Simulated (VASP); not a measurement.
**K3Cd: single point with PBEsol**

The system is K3Cd.

```
K Cd
1.0
     5.95290    0.00000    0.00000
     0.00000    5.95290    0.00000
     0.00000    0.00000    5.95290
K Cd
3 1
Direct
  0.00000 0.50000 0.50000
  0.50000 0.00000 0.50000
  0.50000 0.50000 0.00000
  0.00000 0.00000 0.00000
```

```json
{"Program": "VASP 6.6.1", "Task": "single point", "Functional": "PBEsol", "Potentials or basis": "VASP PAW PBE potentials, release 64 (K_sv, Cd)", "Cutoff": "520 eV", "k mesh": "4 × 4 × 4", "Occupations": "fermi-dirac, width 0.3 eV", "Spin": "no spin polarisation"}
```

```yaml
Pressure: -0.3 GPa
```

Levels at points of the mesh, in eV from the Fermi level:
```tsv
k point	band 17	band 18	band 19	band 20	band 21	band 22
(0.00, 0.00, 0.00)	-8.49	-3.78	-0.33	1.21	1.21	1.21
(0.50, 0.00, 0.00)	-8.49	-3.30	-1.42	1.17	1.21	1.21
(0.50, 0.50, 0.00)	-8.48	-3.01	-0.54	-0.54	0.01	1.33
(0.50, 0.50, 0.50)	-8.48	-2.90	0.27	0.27	0.27	0.92
```

Wall time 40 s on 1 thread of Intel(R) Xeon(R) Platinum 8375C CPU @ 2.90GHz (Ice Lake), on a shared host, peak memory 0.34 GiB.

Caveat: the PAW data sets were made with another functional, which shifts forces and pressure a little.
